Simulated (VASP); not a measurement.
# Co3Sb4O12 (Im-3) in VASP: single point with PBE

Aim: the single point of Co3Sb4O12 with PBE.

Everything below comes from runs of VASP 6.6.1. Logs are shortened: lines on timing, memory, paths and dates and some standing lists are left out, and cuts for length are marked.

### 1 The cell of the first run

It takes space group Im-3 (No. 204, cubic). Conventional cell: a = 7.569 Å, b = 7.569 Å, c = 7.569 Å, α = 90.00°, β = 90.00°, γ = 90.00°. Co (site symmetry mmm) has 4 O at 1.86 Å as nearest neighbours. Around Sb (site symmetry -3) lie 6 O at 2.06 Å. O (site symmetry m) has 1 Co at 1.86 Å and 2 Sb at 2.06 Å as nearest neighbours.

The cell comes from a database or a generator and needn't be the stable form of this composition.

### 2 Single point, PBE, collinear spin, typed start (Cu replaced by Co, lengths x 0.994, strained and moved within the space group)

File INCAR:

```
SYSTEM = Co3Sb4O12
PREC = Accurate
ENCUT = 520
EDIFF = 1E-6
ISMEAR = 0
SIGMA = 0.1
LREAL = Auto
LASPH = .True.
NELM = 150
ALGO = Normal
ISIF = 2
LWAVE = .False.
LCHARG = .False.
ISPIN = 2
MAGMOM = 3 3 3 0 0 0 0 0 0 0 0 0 0 0 0 0 0 0 0
LORBIT = 11
LMAXMIX = 4
GGA = PE
NBANDS = 78
```

File KPOINTS:

```
Automatic mesh
0
Gamma
  4 4 4
  0 0 0
```

File POSCAR:

```
Co3Sb4O12
1.0
   -3.7847154053      3.7847154053      3.7847154053
    3.7847154053     -3.7847154053      3.7847154053
    3.7847154053      3.7847154053     -3.7847154053
Co Sb O
3 4 12
Direct
    0.5000000000      0.5000000000      0.0000000000
    0.5000000000      0.0000000000      0.5000000000
    0.0000000000      0.5000000000      0.5000000000
    0.5000000000      0.5000000000      0.5000000000
    0.0000000000      0.5000000000      0.0000000000
    0.0000000000      0.0000000000      0.5000000000
    0.5000000000      0.0000000000      0.0000000000
    0.3278859416      0.8237513854      0.1516373270
    0.6721140584      0.1762486146      0.8483626730
    0.6721140584      0.8237513854      0.4958654437
    0.8483626730      0.6721140584      0.1762486146
    0.8237513854      0.1516373270      0.3278859416
    0.1762486146      0.5041345563      0.3278859416
    0.5041345563      0.3278859416      0.1762486146
    0.1762486146      0.8483626730      0.6721140584
    0.3278859416      0.1762486146      0.5041345563
    0.1516373270      0.3278859416      0.8237513854
    0.8237513854      0.4958654437      0.6721140584
    0.4958654437      0.6721140584      0.8237513854
```

Potentials or basis: VASP PAW PBE potentials, release 64 (Co, Sb, O).

Run with:

```bash
cat potpaw_PBE.64/Co/POTCAR potpaw_PBE.64/Sb/POTCAR potpaw_PBE.64/O/POTCAR > POTCAR
mpirun -np 1 vasp_std > vasp.out
```

OUTCAR:

```text
SYSTEM = Co3Sb4O12
   PREC = Accurate
   ENCUT = 520
   EDIFF = 1E-6
   ISMEAR = 0
   LREAL = Auto
   LASPH = .True.
   NELM = 150
   ISIF = 2
   ISPIN = 2
   LORBIT = 11
   GGA = PE

 ion  position               nearest neighbor table
   1  0.500  0.500  0.000-  11 1.86  17 1.86  14 1.86  19 1.86   4 3.28   5 3.28   6 3.28   7 3.28
                             4 3.28   7 3.28   5 3.28   6 3.28
   2  0.500  0.000  0.500-   8 1.86   9 1.86  10 1.86  16 1.86   4 3.28   5 3.28   6 3.28   7 3.28
                             7 3.28   4 3.28   6 3.28   5 3.28
   3  0.000  0.500  0.500-  12 1.86  15 1.86  13 1.86  18 1.86   4 3.28   5 3.28   6 3.28   7 3.28
                             5 3.28   6 3.28   4 3.28   7 3.28
   4  0.500  0.500  0.500-  10 2.06  13 2.06  16 2.06  18 2.06  14 2.06  19 2.06   1 3.28   2 3.28
                             3 3.28   1 3.28   2 3.28   3 3.28   5 3.78   6 3.78   7 3.78   7 3.78
   5  0.000  0.500  0.000-  13 2.06  18 2.06  11 2.06   8 2.06  17 2.06   9 2.06   1 3.28   2 3.28
                             3 3.28   3 3.28   1 3.28   2 3.28   4 3.78   6 3.78   6 3.78   4 3.78
   6  0.000  0.000  0.500-  10 2.06  16 2.06  12 2.06  15 2.06  11 2.06  17 2.06   1 3.28   2 3.28
                             3 3.28   3 3.28   2 3.28   1 3.28   4 3.78   5 3.78   5 3.78   7 3.78
   7  0.500  0.000  0.000-  14 2.06  19 2.06  12 2.06   8 2.06  15 2.06   9 2.06   1 3.28   2 3.28
                             3 3.28   2 3.28   1 3.28   3 3.28   4 3.78   5 3.78   4 3.78   6 3.78
   8  0.328  0.824  0.152-   2 1.86   5 2.06   7 2.06
   9  0.672  0.176  0.848-   2 1.86   5 2.06   7 2.06
  10  0.672  0.824  0.496-   2 1.86   6 2.06   4 2.06
  11  0.848  0.672  0.176-   1 1.86   5 2.06   6 2.06
  12  0.824  0.152  0.328-   3 1.86   6 2.06   7 2.06
  13  0.176  0.504  0.328-   3 1.86   5 2.06   4 2.06
  14  0.504  0.328  0.176-   1 1.86   7 2.06   4 2.06
  15  0.176  0.848  0.672-   3 1.86   6 2.06   7 2.06
  16  0.328  0.176  0.504-   2 1.86   6 2.06   4 2.06
  17  0.152  0.328  0.824-   1 1.86   5 2.06   6 2.06
  18  0.824  0.496  0.672-   3 1.86   5 2.06   4 2.06
  19  0.496  0.672  0.824-   1 1.86   7 2.06   4 2.06

  LATTYP: Found a body centered cubic cell.
 ALAT       =     7.5694308106

  Lattice vectors:

 A1 = (  -3.7847154053,   3.7847154053,   3.7847154053)
 A2 = (   3.7847154053,  -3.7847154053,   3.7847154053)
 A3 = (   3.7847154053,   3.7847154053,  -3.7847154053)

Analysis of symmetry for initial positions (statically):
=====================================================================
 Subroutine PRICEL returns:
 Original cell was already a primitive cell.

 Routine SETGRP: Setting up the symmetry group for a
 body centered cubic supercell.

 Subroutine GETGRP returns: Found 24 space group operations
 (whereof 24 operations were pure point group operations)
 out of a pool of 48 trial point group operations.

The static configuration has the point symmetry T_h .

Analysis of symmetry for dynamics (positions and initial velocities):
[... 194 lines left out ...]
 val. band max:        8.2161215374   @ k =   0.2500   0.2500   0.2500
 cond. band min:       8.3142781678   @ k =   0.5000   0.5000   0.5000
 fundamental gap:      0.0981566303
 Fermi energy:         8.2190279812

 spin component 1

 k-point     1 :       0.0000    0.0000    0.0000
  band No.  band energies     occupation
      1     -13.7786      1.00000
      2     -11.9915      1.00000
      3     -11.9915      1.00000
      4     -11.9915      1.00000
      5     -11.8369      1.00000
      6     -11.8369      1.00000
[... 581 lines left out ...]
     70      12.4655      0.00000
     71      12.4655      0.00000
 Fermi energy:         8.2190279812

 spin component 2

 k-point     1 :       0.0000    0.0000    0.0000
  band No.  band energies     occupation
      1     -13.7617      1.00000
      2     -11.9747      1.00000
      3     -11.9747      1.00000
      4     -11.9747      1.00000
      5     -11.8174      1.00000
      6     -11.8174      1.00000
[... 581 lines left out ...]
     70      12.5075      0.00000
     71      12.5075      0.00000
 [bands above 71 left out]

------------------------ aborting loop because EDIFF is reached ----------------------------------------

  FORCE on cell =-STRESS in cart. coord.  units (eV):
  Direction    XX          YY          ZZ          XY          YZ          ZX
  --------------------------------------------------------------------------------------
  -------------------------------------------------------------------------------------
  Total       16.7658885     16.7658885     16.7658885      0.0000000      0.0000000     -0.0000000
  in kB      123.8732352    123.8732352    123.8732352      0.0000000      0.0000000     -0.0000000
  external PRESSURE =     123.8732352 kB  Pullay stress =       0.0000000 kB

 VOLUME and BASIS-vectors are now :
 -----------------------------------------------------------------------------
  energy-cutoff  :      520.00
  volume of cell :      216.85
      direct lattice vectors                 reciprocal lattice vectors
    -3.784715405  3.784715405  3.784715405     0.000000000  0.132110330  0.132110330
     3.784715405 -3.784715405  3.784715405     0.132110330  0.000000000  0.132110330
     3.784715405  3.784715405 -3.784715405     0.132110330  0.132110330  0.000000000

 POSITION                                       TOTAL-FORCE (eV/Angst)
 -----------------------------------------------------------------------------------
      0.00000      0.00000      3.78472        -0.000000      0.000000      0.000000
      0.00000      3.78472      0.00000        -0.000000      0.000000      0.000000
      3.78472      0.00000      0.00000        -0.000000      0.000000      0.000000
      1.89236      1.89236      1.89236        -0.000000      0.000000      0.000000
      1.89236     -1.89236      1.89236        -0.000000      0.000000      0.000000
      1.89236      1.89236     -1.89236        -0.000000      0.000000      0.000000
[... 11 lines left out ...]
      1.30281      3.78472      2.45061         0.375964      0.000000     -0.055444
      3.78472      2.45061      1.30281        -0.000000     -0.055444      0.375964
 -----------------------------------------------------------------------------------
    total drift:                                0.000000      0.000000     -0.000000

  FREE ENERGIE OF THE ION-ELECTRON SYSTEM (eV)
  ---------------------------------------------------
  free  energy   TOTEN  =      -117.2349587530 eV

  energy  without entropy=     -117.2227793253  energy(sigma->0) =     -117.22886904

 total charge

# of ion       s       p       d       tot
------------------------------------------
    1        0.398   0.532   7.361   8.291
    2        0.398   0.532   7.361   8.291
    3        0.398   0.532   7.361   8.291
    4        1.089   0.923   0.216   2.228
    5        1.089   0.923   0.216   2.228
    6        1.089   0.923   0.216   2.228
[... 11 lines left out ...]
   18        1.579   3.470   0.000   5.049
   19        1.579   3.470   0.000   5.049
--------------------------------------------------
tot         24.498  46.934  22.947  94.379

 magnetization (x)

# of ion       s       p       d       tot
------------------------------------------
    1        0.031   0.003   0.939   0.973
    2        0.031   0.003   0.939   0.973
    3        0.031   0.003   0.939   0.973
    4       -0.006  -0.000  -0.001  -0.007
    5       -0.006  -0.000  -0.001  -0.007
    6       -0.006  -0.000  -0.001  -0.007
[... 11 lines left out ...]
   18        0.001   0.010   0.000   0.011
   19        0.001   0.010   0.000   0.011
--------------------------------------------------
tot          0.080   0.125   2.814   3.019
```

OSZICAR:

```text
N       E                     dE             d eps       ncg     rms          rms(c)
DAV:   1     0.142834538379E+04    0.14283E+04   -0.52830E+04  2496   0.156E+03
DAV:   2     0.845327385357E+02   -0.13438E+04   -0.12435E+04  2772   0.425E+02
[... 13 lines left out ...]
DAV:  16    -0.117234999567E+03   -0.73921E-04   -0.22123E-04  3256   0.117E-01    0.154E-01
DAV:  17    -0.117234958211E+03    0.41356E-04   -0.17524E-04  3418   0.891E-02    0.847E-02
DAV:  18    -0.117234955260E+03    0.29503E-05   -0.33471E-05  3308   0.383E-02    0.449E-02
DAV:  19    -0.117234957489E+03   -0.22287E-05   -0.14673E-05  3262   0.260E-02    0.124E-02
DAV:  20    -0.117234958562E+03   -0.10733E-05   -0.27585E-06  2284   0.941E-03    0.504E-03
DAV:  21    -0.117234958753E+03   -0.19078E-06   -0.60419E-07  1666   0.509E-03
   1 F= -.11723496E+03 E0= -.11722887E+03  d E =-.121794E-01  mag=     3.1406
```

Run time: 9 min. Hardware: 1 thread of AMD EPYC 9R45 (Zen 5), shared host; peak memory 0.51 GiB.

Results:

```
Free energy                                           : -117.2350 eV
Pressure                                              : 12.4 GPa
Largest force                                         : 0.380 eV/Å
Band gap on the k mesh                                : none (metal or under the smearing width)
Net moment                                            : 3.14 μB per cell
Site moments                                          : Co +0.97; Sb -0.01; O +0.01 μB
Valence electrons inside the program's atomic spheres : Co 8.29; Sb 2.23; O 5.05
```

Forces on the atoms (eV/Å):
```
Co   0.000  0.000  0.000
Co   0.000  0.000  0.000
Co   0.000  0.000  0.000
Sb   0.000  0.000  0.000
Sb   0.000  0.000  0.000
Sb   0.000  0.000  0.000
Sb   0.000  0.000  0.000
O   -0.055 -0.376  0.000
O    0.055  0.376  0.000
O   -0.055  0.376  0.000
O    0.000  0.055  0.376
O   -0.376  0.000 -0.055
O   -0.376  0.000  0.055
O    0.000  0.055 -0.376
O    0.376  0.000  0.055
O    0.055 -0.376  0.000
O    0.000 -0.055 -0.376
O    0.376  0.000 -0.055
O    0.000 -0.055  0.376
```

Caveat: semilocal functionals often make such compounds metallic where correlation or magnetic order opens a gap, which also shifts bond lengths. Spin-orbit coupling is left out, which matters for the levels of Sb.
